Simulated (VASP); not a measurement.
# GaSb: convergence, energy and pressure at two fixed cells

GaSb, R3m (no. 160), 2 atoms in the cell. MS-B86bl; PAW potentials Sb, Ga_d (PBE set). VASP 6.6.1.

Wanted: energy difference within 1 meV/atom; pressure within 0.1 GPa; forces within 0.005 eV/Å; gap on the mesh within 0.01 eV.

Second cell: the displaced cell, volume scaled by 1.03.

The series start from ENCUT (eV): 520; k mesh: 6 x 6 x 6; PREC and ADDGRID: Accurate; LASPH: yes; LMAXTAU: 6; EDIFF (eV): 1e-7; ALGO and mixing: Normal; LREAL: no; GGA_COMPAT: no. Each series keeps the choices made before it, and each single choice may use up half of a tolerance. Times cover all steps of a run.

## ENCUT (eV)

| ENCUT (eV) | Energy difference (meV/atom) | Pressure (GPa) | Forces, largest deviation (eV/Å) | Gap on the mesh (eV) |
|---|---|---|---|---|
| 300 | -2.3 | 1.63 | 0.0093 | 0.054 |
| 350 | -4.2 | 1.41 | 0.0206 | 0.049 |
| 400 | -4.1 | 1.34 | 0.0208 | 0.049 |
| 450 | -3.3 | 1.31 | 0.0347 | 0.049 |
| 520 | -2.5 | 1.36 | 0.0030 | 0.049 |
| 600 | -2.5 | 1.36 | 0.0002 | 0.050 |
| 700 | -2.5 | 1.36 | 0.0016 | 0.050 |
| 800 | -2.5 | 1.39 | 0.0017 | 0.050 |
| 900 (reference) | -2.9 | 1.40 | 0.0000 | 0.050 |

Chosen: 600, the loosest value from which every tighter one stays within half of the tolerance.

## k mesh

| k mesh | Energy difference (meV/atom) | Pressure (GPa) | Forces, largest deviation (eV/Å) | Gap on the mesh (eV) | Time (s) |
|---|---|---|---|---|---|
| 4 x 4 x 4 | -6.0 | 1.88 | 0.0324 | 0.029 | 76 |
| 6 x 6 x 6 | -2.5 | 1.36 | 0.0110 | 0.050 | 133 |
| 10 x 10 x 10 (reference) | -1.9 | 1.26 | 0.0000 | 0.058 | 399 |

Chosen: 10 x 10 x 10; the next looser run is off by more than half of the tolerance, so convergence isn't shown beyond this value.

## PREC and ADDGRID

| PREC and ADDGRID | Energy difference (meV/atom) | Pressure (GPa) | Forces, largest deviation (eV/Å) | Gap on the mesh (eV) |
|---|---|---|---|---|
| Low | -2.8 | 1.47 | 0.0434 | 0.059 |
| Normal | -3.5 | 1.45 | 0.0221 | 0.056 |
| Accurate | -1.9 | 1.26 | 0.0000 | 0.058 |
| Accurate, ADDGRID (reference) | -1.9 | 1.26 | 0.0000 | 0.058 |

Chosen: Accurate.

## LASPH

| LASPH | Energy difference (meV/atom) | Pressure (GPa) | Forces, largest deviation (eV/Å) | Gap on the mesh (eV) | Time (s) |
|---|---|---|---|---|---|
| no | -1.6 | 1.29 | 0.0031 | 0.062 | 354 |
| yes (reference) | -1.9 | 1.26 | 0.0000 | 0.058 | 399 |

Chosen: yes; the one before it in the list is off by more than half of the tolerance.

## LMAXTAU

| LMAXTAU | Energy difference (meV/atom) | Pressure (GPa) | Forces, largest deviation (eV/Å) | Gap on the mesh (eV) |
|---|---|---|---|---|
| 0 | -2.0 | 1.26 | 0.0005 | 0.058 |
| 2 | -2.0 | 1.26 | 0.0006 | 0.058 |
| 4 | -1.9 | 1.26 | 0.0001 | 0.058 |
| 6 | -1.9 | 1.26 | 0.0000 | 0.058 |
| 8 (reference) | -1.9 | 1.26 | 0.0000 | 0.058 |

Chosen: 0.

## EDIFF (eV)

| EDIFF (eV) | Energy difference (meV/atom) | Pressure (GPa) | Forces, largest deviation (eV/Å) | Gap on the mesh (eV) | Time (s) |
|---|---|---|---|---|---|
| 0.0001 | -1.8 | 5.21 | 0.0016 | 0.059 | 186 |
| 1e-5 | -2.0 | 1.25 | 0.0002 | 0.059 | 325 |
| 1e-6 | -2.0 | 1.25 | 0.0000 | 0.058 | 348 |
| 1e-7 | -2.0 | 1.26 | 0.0000 | 0.058 | 396 |
| 1e-8 (reference) | -2.0 | 1.26 | 0.0000 | 0.058 | 458 |

Chosen: 1e-5.

## ALGO and mixing

| ALGO and mixing | Energy difference (meV/atom) | Pressure (GPa) | Forces, largest deviation (eV/Å) | Gap on the mesh (eV) |
|---|---|---|---|---|
| Normal | -2.0 | 1.25 | 0.0000 | 0.059 |
| Fast | -2.0 | 0.92 | 0.0015 | 0.056 |
| All | -2.0 | 1.35 | 0.0003 | 0.058 |
| Damped, TIME 0.4 | -2.0 | 1.31 | 0.0003 | 0.058 |
| Normal, LMIXTAU off | -2.0 | 1.27 | 0.0002 | 0.058 |

Chosen: Normal, LMIXTAU off; it ran faster than the first row here, though the host's load varied.

All of these runs have EDIFF = 1e-5, as chosen above, so part of the differences may be unfinished self-consistency.

## All choices together

| Input | Energy difference (meV/atom) | Pressure (GPa) | Forces, largest deviation (eV/Å) | Gap on the mesh (eV) | Time (s) |
|---|---|---|---|---|---|
| program defaults, coarse mesh (naive) | -15.4 | 3.76 | 0.0019 | 0.039 | 3.0 |
| chosen settings | -2.0 | 1.27 | 0.0003 | 0.058 | 197 |
| reference settings throughout | -2.2 | 1.29 | 0.0000 | 0.058 | 824 |

The chosen settings stay within the tolerance of the reference run, but the reference itself isn't shown to be converged in: k mesh.

Values of the reference run: Forces: 0.2261, 0.2261, 0.2261, -0.2261, -0.2261, -0.2261 eV/Å.

## The input

INCAR:
```
SYSTEM = GaSb
PREC     = Accurate       ! precision mode
ENCUT    = 600            ! plane-wave cutoff, eV
EDIFF    = 1E-5           ! SCF threshold, eV
ISMEAR   = 0              ! smearing method
SIGMA    = 0.02           ! smearing width, eV
LREAL    = .False.        ! projectors in reciprocal space
LASPH    = .True.         ! aspherical terms in the spheres
GGA_COMPAT= .False.      
ALGO     = Normal         ! electronic algorithm
NELM     = 150            ! most SCF steps
ISIF     = 2              ! what is computed and relaxed
LWAVE    = .False.        ! write WAVECAR
LCHARG   = .False.        ! write CHGCAR
METAGGA  = MSB86BL        ! meta-GGA
LMIXTAU  = .False.      
NBANDS   = 16             ! bands
KPAR     = 4            
LMAXTAU  = 0             
```

KPOINTS:
```
Automatic mesh
0
Gamma
  10 10 10
  0 0 0
```

POSCAR.step1:
```
GaSb
1.0
    0.0000000000      3.0892890986      3.0892890986
    3.0892890986      0.0000000000      3.0892890986
    3.0892890986      3.0892890986      0.0000000000
Sb Ga
1 1
Direct
    0.7500000000      0.7500000000      0.7500000000
    0.0047184600      0.0047184600      0.0047184600
```

POSCAR.step2:
```
GaSb
1.0
    0.0000000000      3.0590000000      3.0590000000
    3.0590000000      0.0000000000      3.0590000000
    3.0590000000      3.0590000000      0.0000000000
Sb Ga
1 1
Direct
    0.7500000000      0.7500000000      0.7500000000
    0.0047184600      0.0047184600      0.0047184600
```

Commands (each step's output is kept before the next begins):
```
cat potpaw_PBE.64/Sb/POTCAR potpaw_PBE.64/Ga_d/POTCAR > POTCAR
cp POSCAR.step1 POSCAR
mpirun -np 4 vasp_std > vasp.out
rm WAVECAR CHG
cp POSCAR.step2 POSCAR
mpirun -np 4 vasp_std > vasp.out
```

Limits: Spin-orbit coupling is left out, and with elements this heavy it changes the gap; one atom is displaced by 0.05 Å on purpose; pressure, forces and gap belong to that cell (POSCAR.step2), and the energy difference is that of POSCAR.step1 less this one; the gap is that of the mesh's own k points, so odd and even meshes can disagree.

The chosen input took VASP 6.6.1 197 s on 4 cores (AMD EPYC 9R45 (Zen 5)), a shared host.

## An input that fails: cutoff far too low

It runs to its end, but against the unchanged starting input it is off by 28.3 meV/atom in the energy difference, 164.50 GPa in the pressure, 0.1088 eV/Å in the forces, 0.213 eV in the gap on the mesh.

Changes against the starting input:
```
(all steps)
- ENCUT = 520
+ ENCUT = 150
```
